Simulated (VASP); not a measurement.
# SeO2 (P4_2/mbc) in VASP: single point with PBE

Aim: the single point of SeO2 with PBE.

All numbers are computed with VASP 6.6.1; they aren't measurements. Logs are shortened: lines on timing, memory, paths and dates and some standing lists are left out, and cuts for length are marked.

## (1) The structure

The structure is tetragonal, space group P4_2/mbc (No. 135). The conventional cell has a = 8.372 Å, b = 8.372 Å, c = 5.083 Å, α = 90.00°, β = 90.00°, γ = 90.00°. Se (site symmetry m) has 3 O at 1.64 to 1.81 Å as nearest neighbours. Around O (site symmetry m) lie 1 Se at 1.64 Å. O (site symmetry 2) is surrounded by 2 Se at 1.81 Å.

The cell comes from a database or a generator and needn't be the stable form of this composition.

## (2) Single point, PBE

File INCAR:

```
SYSTEM = SeO2
ALGO = Fast
EDIFF = 1E-6
ENCUT = 520
GGA = PE
ISIF = 2
ISMEAR = 0
LASPH = .TRUE.
LCHARG = .TRUE.
LELF = .TRUE.
LREAL = Auto
LVHAR = .TRUE.
LWAVE = .FALSE.
NBANDS = 90
NELM = 100
PREC = Accurate
SIGMA = 0.1
```

File KPOINTS:

```
k-points
0
G
  2 2 4
  0 0 0
```

File POSCAR:

```
SeO2
1.0
    8.3718595500      0.0000000000      0.0000000000
    0.0000000000      8.3718595500      0.0000000000
    0.0000000000      0.0000000000      5.0825967800
Se O
8 16
Direct
    0.2925944000      0.3646450000      0.5000000000
    0.7074056300      0.6353550000      0.5000000000
    0.3646450000      0.7074056300      0.0000000000
    0.6353550000      0.2925944000      0.0000000000
    0.8646450000      0.7925943700      0.0000000000
    0.2074056000      0.8646450000      0.5000000000
    0.7925943700      0.1353550000      0.5000000000
    0.1353550000      0.2074056000      0.0000000000
    0.3262315400      0.5572356000      0.5000000000
    0.6737684600      0.4427644000      0.5000000000
    0.5572356000      0.6737684600      0.0000000000
    0.4427644000      0.3262315400      0.0000000000
    0.0572356000      0.8262315400      0.0000000000
    0.1737684600      0.0572356000      0.5000000000
    0.8262315400      0.9427644000      0.5000000000
    0.9427644000      0.1737684600      0.0000000000
    0.1390892600      0.3609107400      0.2500000000
    0.6390892900      0.1390892600      0.7500000000
    0.3609107400      0.8609107100      0.7500000000
    0.8609107100      0.6390892900      0.2500000000
    0.8609107100      0.6390892900      0.7500000000
    0.3609107400      0.8609107100      0.2500000000
    0.6390892900      0.1390892600      0.2500000000
    0.1390892600      0.3609107400      0.7500000000
```

Potentials or basis: VASP PAW PBE potentials, release 64 (Se, O).

The run is started by

```sh
$ cat potpaw_PBE.64/Se/POTCAR potpaw_PBE.64/O/POTCAR > POTCAR
$ mpirun -np 1 vasp_std > vasp.out
```

OUTCAR:

```text
SYSTEM = SeO2
   EDIFF = 1E-6
   ENCUT = 520
   GGA = PE
   ISIF = 2
   ISMEAR = 0
   LASPH = .TRUE.
   LREAL = Auto
   NELM = 100
   PREC = Accurate

 ion  position               nearest neighbor table
   1  0.293  0.365  0.500-   9 1.64  17 1.81  24 1.81
   2  0.707  0.635  0.500-  10 1.64  20 1.81  21 1.81
   3  0.365  0.707  0.000-  11 1.64  19 1.81  22 1.81
   4  0.635  0.293  0.000-  12 1.64  18 1.81  23 1.81
   5  0.865  0.793  0.000-  13 1.64  20 1.81  21 1.81
   6  0.207  0.865  0.500-  14 1.64  19 1.81  22 1.81
   7  0.793  0.135  0.500-  15 1.64  18 1.81  23 1.81
   8  0.135  0.207  0.000-  16 1.64  17 1.81  24 1.81
   9  0.326  0.557  0.500-   1 1.64
  10  0.674  0.443  0.500-   2 1.64
  11  0.557  0.674  0.000-   3 1.64
  12  0.443  0.326  0.000-   4 1.64
  13  0.057  0.826  0.000-   5 1.64
  14  0.174  0.057  0.500-   6 1.64
  15  0.826  0.943  0.500-   7 1.64
  16  0.943  0.174  0.000-   8 1.64
  17  0.139  0.361  0.250-   1 1.81   8 1.81
  18  0.639  0.139  0.750-   7 1.81   4 1.81
  19  0.361  0.861  0.750-   3 1.81   6 1.81
  20  0.861  0.639  0.250-   2 1.81   5 1.81
  21  0.861  0.639  0.750-   2 1.81   5 1.81
  22  0.361  0.861  0.250-   3 1.81   6 1.81
  23  0.639  0.139  0.250-   7 1.81   4 1.81
  24  0.139  0.361  0.750-   1 1.81   8 1.81

  LATTYP: Found a simple tetragonal cell.
 ALAT       =     8.3718595500
 C/A-ratio  =     0.6071048791

  Lattice vectors:

 A1 = (   8.3718595500,   0.0000000000,   0.0000000000)
 A2 = (   0.0000000000,   8.3718595500,   0.0000000000)
 A3 = (   0.0000000000,   0.0000000000,   5.0825967800)

Analysis of symmetry for initial positions (statically):
=====================================================================
 Subroutine PRICEL returns:
 Original cell was already a primitive cell.

 Routine SETGRP: Setting up the symmetry group for a
 simple tetragonal supercell.

 Subroutine GETGRP returns: Found 16 space group operations
 (whereof  4 operations were pure point group operations)
 out of a pool of 16 trial point group operations.

The static configuration has the point symmetry C_2h.
 The point group associated with its full space group is D_4h.

Analysis of symmetry for dynamics (positions and initial velocities):
=====================================================================
 Subroutine PRICEL returns:
 Original cell was already a primitive cell.

 Routine SETGRP: Setting up the symmetry group for a
 simple tetragonal supercell.

 Subroutine GETGRP returns: Found 16 space group operations
 (whereof  4 operations were pure point group operations)
 out of a pool of 16 trial point group operations.

The dynamic configuration has the point symmetry C_2h.
 The point group associated with its full space group is D_4h.

 Subroutine INISYM returns: Found 16 space group operations
 (whereof  4 operations are pure point group operations),
 and found     1 'primitive' translations

----------------------------------------------------------------------------------------

                                     Primitive cell

  volume of cell :     356.2292

  direct lattice vectors                    reciprocal lattice vectors
     8.371859550  0.000000000  0.000000000     0.119447775  0.000000000  0.000000000
     0.000000000  8.371859550  0.000000000     0.000000000  0.119447775  0.000000000
     0.000000000  0.000000000  5.082596780     0.000000000  0.000000000  0.196749820

  length of vectors
     8.371859550  8.371859550  5.082596780     0.119447775  0.119447775  0.196749820

  position of ions in fractional coordinates (direct lattice)
     0.292594400  0.364645000  0.500000000
     0.707405630  0.635355000  0.500000000
     0.364645000  0.707405630  0.000000000
     0.635355000  0.292594400  0.000000000
     0.864645000  0.792594370  0.000000000
     0.207405600  0.864645000  0.500000000
[... 16 lines left out ...]
     0.639089290  0.139089260  0.250000000
     0.139089260  0.360910740  0.750000000

  ion indices of the primitive-cell ions
   primitive index   ion index
                 1           1
                 2           2
                 3           3
                 4           4
                 5           5
                 6           6
[... 16 lines left out ...]
                23          23
                24          24

----------------------------------------------------------------------------------------

 KPOINTS: k-points

Automatic generation of k-mesh.
 Grid dimensions read from file:
 generate k-points for:    2    2    4

 Generating k-lattice:

  Cartesian coordinates                     Fractional coordinates (reciprocal lattice)
     0.059723888  0.000000000  0.000000000     0.500000000  0.000000000  0.000000000
     0.000000000  0.059723888  0.000000000     0.000000000  0.500000000  0.000000000
     0.000000000  0.000000000  0.049187455     0.000000000  0.000000000  0.250000000

  Length of vectors
     0.059723888  0.059723888  0.049187455

  Shift w.r.t. Gamma in fractional coordinates (k-lattice)
     0.000000000  0.000000000  0.000000000

 Subroutine IBZKPT returns following result:
 ===========================================

 Found      9 irreducible k-points:

 Following reciprocal coordinates:
            Coordinates               Weight
  0.000000  0.000000  0.000000      1.000000
  0.500000  0.000000  0.000000      2.000000
  0.500000  0.500000  0.000000      1.000000
  0.000000  0.000000  0.250000      2.000000
  0.500000  0.000000  0.250000      4.000000
  0.500000  0.500000  0.250000      2.000000
  0.000000  0.000000  0.500000      1.000000
  0.500000  0.000000  0.500000      2.000000
  0.500000  0.500000  0.500000      1.000000
   k-points           NKPTS =      9   k-points in BZ     NKDIM =      9   number of bands    NBANDS=     90
   number of dos      NEDOS =    301   number of ions     NIONS =     24
   total plane-waves  NPLWV = 163840
   dimension x,y,z NGX =    64 NGY =   64 NGZ =   40
   dimension x,y,z NGXF=   128 NGYF=  128 NGZF=   80
   ions per type =               8  16
   NGX,Y,Z   is equivalent  to a cutoff of  12.71, 12.71, 13.08 a.u.
   NGXF,Y,Z  is equivalent  to a cutoff of  25.42, 25.42, 26.17 a.u.
 SYSTEM =  SeO2
   PREC   = accura    normal or accurate (medium, high low for compatibility)
   ISTART =      0    job   : 0-new  1-cont  2-samecut
   ICHARG =      2    charge: 1-file 2-atom 10-const
   ISPIN  =      1    spin polarized calculation?
   LNONCOLLINEAR =      F non collinear calculations
   LSORBIT =      F    spin-orbit coupling
   LASPH  =      T    aspherical Exc in radial PAW
   ENCUT  =  520.0 eV  38.22 Ry    6.18 a.u.  15.57 15.57  9.45*2*pi/ulx,y,z
   NELM   =    100;   NELMIN=  2; NELMDL= -5     # of ELM steps
   EDIFF  = 0.1E-05   stopping-criterion for ELM
   LREAL  =      T    real-space projection
   EDIFFG = 0.1E-04   stopping-criterion for IOM
   NSW    =      0    number of steps for IOM
   IBRION =     -1    ionic relax: 0-MD 1-quasi-New 2-CG
   NFREE  =      0    steps in history (QN), initial steepest desc. (CG)
   ISIF   =      2    stress and relaxation
   ISYM   =      2    0-nonsym 1-usesym 2-fastsym
   POTIM  = 0.5000    time-step for ionic-motion
   TEBEG  =    0.0;   TEEND  =   0.0 temperature during run
   PSTRESS=    0.0 pullay stress
   NELECT =     144.0000    total number of electrons
   NUPDOWN=      -1.0000    fix difference up-down
   EMIN   =  10.00;   EMAX   =-10.00  energy-range for DOS
   EFERMI =   0.00;   METHOD = LEGACY
   ISMEAR =     0;   SIGMA  =   0.10  broadening in eV -4-tet -1-fermi 0-gaus
   EFERMI_NEDOS =   21; number of points for ismear=-14 and -15
   IALGO  =     68    algorithm
   IMIX   =      4    mixing-type and parameters
     AMIX     =   0.40;   BMIX     =  1.00
     AMIX_MAG =   1.60;   BMIX_MAG =  1.00
  volume/ion in A,a.u.               =      14.84       100.16
  Fermi-wavevector in a.u.,A,eV,Ry     =   1.210466  2.287448 19.935626  1.465227
  Thomas-Fermi vector in A             =   2.346012
   LORBIT       =      0    0 simple, 1 ext, 2 COOP (PROOUT), +10 PAW based schemes
   GGA     = PE    functional components
   LHFCALC =     F    Hartree Fock is set to
   AEXX    =    0.0000 exact exchange contribution
   IVDW    =     0    specifies the selected vdW correction
   LEPSILON=     F    determine dielectric tensor
   LRPA    =     F    only Hartree local field effects (RPA)
 non-spin polarized calculation
 RMM-DIIS sequential band-by-band and
 Gauss-broadening in eV      SIGMA  =   0.10
  energy-cutoff  :      520.00
  volume of cell :      356.23
 maximum number of plane-waves:      9648
 NGX is ok and might be reduce to    64
   NGX = 31   NGY = 31   NGZ = 19

 number of electron     144.0000034 magnetization

 Free energy of the ion-electron system (eV)
  ---------------------------------------------------
  ext. energy  EPLUGINS =         0.00000000
  ---------------------------------------------------
  free energy    TOTEN  =      -123.45434413 eV

  energy without entropy =     -123.45434413  energy(sigma->0) =     -123.45434413

 E-fermi :   1.6195     XC(G=0):  -9.2868

 val. band max:        1.1165179750   @ k =   0.0000   0.0000   0.5000
 cond. band min:       4.6419021479   @ k =   0.5000   0.5000   0.0000
 fundamental gap:      3.5253841729
 Fermi energy:         1.6195185556

 k-point     1 :       0.0000    0.0000    0.0000
  band No.  band energies     occupation
      1     -20.1254      2.00000
      2     -19.9112      2.00000
      3     -19.9112      2.00000
      4     -19.7742      2.00000
      5     -18.2137      2.00000
      6     -17.9401      2.00000
[... 76 lines left out ...]
     83       6.1005      0.00000
     84       6.2479      0.00000

 k-point     2 :       0.5000    0.0000    0.0000
  band No.  band energies     occupation
      1     -20.0260      2.00000
      2     -20.0260      2.00000
      3     -19.8447      2.00000
      4     -19.8447      2.00000
      5     -18.0723      2.00000
      6     -18.0723      2.00000
[... 598 lines left out ...]
     83       6.8598      0.00000
     84       6.8608      0.00000

 k-point     9 :       0.5000    0.5000    0.5000
  band No.  band energies     occupation
      1     -19.1797      2.00000
      2     -19.1797      2.00000
      3     -19.1797      2.00000
      4     -19.1797      2.00000
      5     -19.1505      2.00000
      6     -19.1505      2.00000
[... 76 lines left out ...]
     83       6.9331      0.00000
     84       6.9391      0.00000
 [bands above 84 left out]

------------------------ aborting loop because EDIFF is reached ----------------------------------------

  FORCE on cell =-STRESS in cart. coord.  units (eV):
  Direction    XX          YY          ZZ          XY          YZ          ZX
  --------------------------------------------------------------------------------------
  -------------------------------------------------------------------------------------
  Total       13.1857846     13.1857846     12.2475689     -0.0000000      0.0000000      0.0000000
  in kB       59.3044160     59.3044160     55.0846952     -0.0000000      0.0000000      0.0000000
  external PRESSURE =      57.8978424 kB  Pullay stress =       0.0000000 kB

 VOLUME and BASIS-vectors are now :
 -----------------------------------------------------------------------------
  energy-cutoff  :      520.00
  volume of cell :      356.23
      direct lattice vectors                 reciprocal lattice vectors
     8.371859550  0.000000000  0.000000000     0.119447775  0.000000000  0.000000000
     0.000000000  8.371859550  0.000000000     0.000000000  0.119447775  0.000000000
     0.000000000  0.000000000  5.082596780     0.000000000  0.000000000  0.196749820

 POSITION                                       TOTAL-FORCE (eV/Angst)
 -----------------------------------------------------------------------------------
      2.44956      3.05276      2.54130         0.540837     -0.710321     -0.000000
      5.92230      5.31910      2.54130        -0.540837      0.710321     -0.000000
      3.05276      5.92230      0.00000        -0.710321     -0.540837     -0.000000
      5.31910      2.44956      0.00000         0.710321      0.540837     -0.000000
      7.23869      6.63549      0.00000        -0.710321      0.540837     -0.000000
      1.73637      7.23869      2.54130        -0.540837     -0.710321     -0.000000
[... 16 lines left out ...]
      5.35037      1.16444      1.27065        -0.360398     -0.360398     -0.000000
      1.16444      3.02149      3.81195        -0.360398      0.360398      0.000000
 -----------------------------------------------------------------------------------
    total drift:                               -0.000012     -0.001399      0.000000

  FREE ENERGIE OF THE ION-ELECTRON SYSTEM (eV)
  ---------------------------------------------------
  free  energy   TOTEN  =      -123.4543441262 eV

  energy  without entropy=     -123.4543441262  energy(sigma->0) =     -123.45434413
```

Wall time 7 min (1 thread of Intel Xeon Platinum 8259CL at 2.50GHz (Skylake/Cascade Lake), shared host); peak memory 0.48 GiB.

What came out:

* Free energy: -123.4543 eV
* Pressure: 5.8 GPa
* Largest force: 0.893 eV/Å
* Band gap on the k mesh: 3.53 eV, indirect (least direct gap 3.88 eV)

Forces on the atoms (eV/Å):
```
Se   0.541 -0.710  0.000
Se  -0.541  0.710  0.000
Se  -0.710 -0.541  0.000
Se   0.710  0.541  0.000
Se  -0.710  0.541  0.000
Se  -0.541 -0.710  0.000
Se   0.541  0.710  0.000
Se   0.710 -0.541  0.000
O    0.107  0.749  0.000
O   -0.107 -0.749  0.000
O    0.749 -0.107  0.000
O   -0.749  0.107  0.000
O    0.749  0.107  0.000
O   -0.107  0.749  0.000
O    0.107 -0.749  0.000
O   -0.749 -0.107  0.000
O   -0.360  0.360  0.000
O   -0.360 -0.360  0.000
O    0.360  0.360  0.000
O    0.360 -0.360  0.000
O    0.360 -0.360  0.000
O    0.360  0.360  0.000
O   -0.360 -0.360  0.000
O   -0.360  0.360  0.000
```

Levels at points of the mesh, in eV from the valence-band top:
| k point | band 68 | band 69 | band 70 | band 71 | band 72 | band 73 | band 74 | band 75 | band 76 | band 77 |
| --- | --- | --- | --- | --- | --- | --- | --- | --- | --- | --- |
| (0.00, 0.00, 0.00) | -0.44 | -0.44 | -0.43 | -0.27 | -0.27 | 3.70 | 3.72 | 3.72 | 4.14 | 4.28 |
| (0.50, 0.00, 0.00) | -0.54 | -0.44 | -0.44 | -0.31 | -0.31 | 3.84 | 3.84 | 3.96 | 3.96 | 4.00 |
| (0.50, 0.50, 0.00) | -0.55 | -0.45 | -0.45 | -0.44 | -0.44 | 3.53 | 3.53 | 4.06 | 4.06 | 4.31 |
| (0.00, 0.00, 0.50) | -0.62 | -0.36 | -0.36 | 0.00 | 0.00 | 3.88 | 3.88 | 4.13 | 4.13 | 4.42 |
| (0.50, 0.00, 0.50) | -0.75 | -0.39 | -0.39 | -0.17 | -0.17 | 3.99 | 3.99 | 4.12 | 4.12 | 4.33 |
| (0.50, 0.50, 0.50) | -0.61 | -0.52 | -0.52 | -0.52 | -0.52 | 4.14 | 4.14 | 4.14 | 4.14 | 4.31 |

A k mesh can miss the band edges. A hybrid or GW would open this gap; PBE tends to underestimate it.
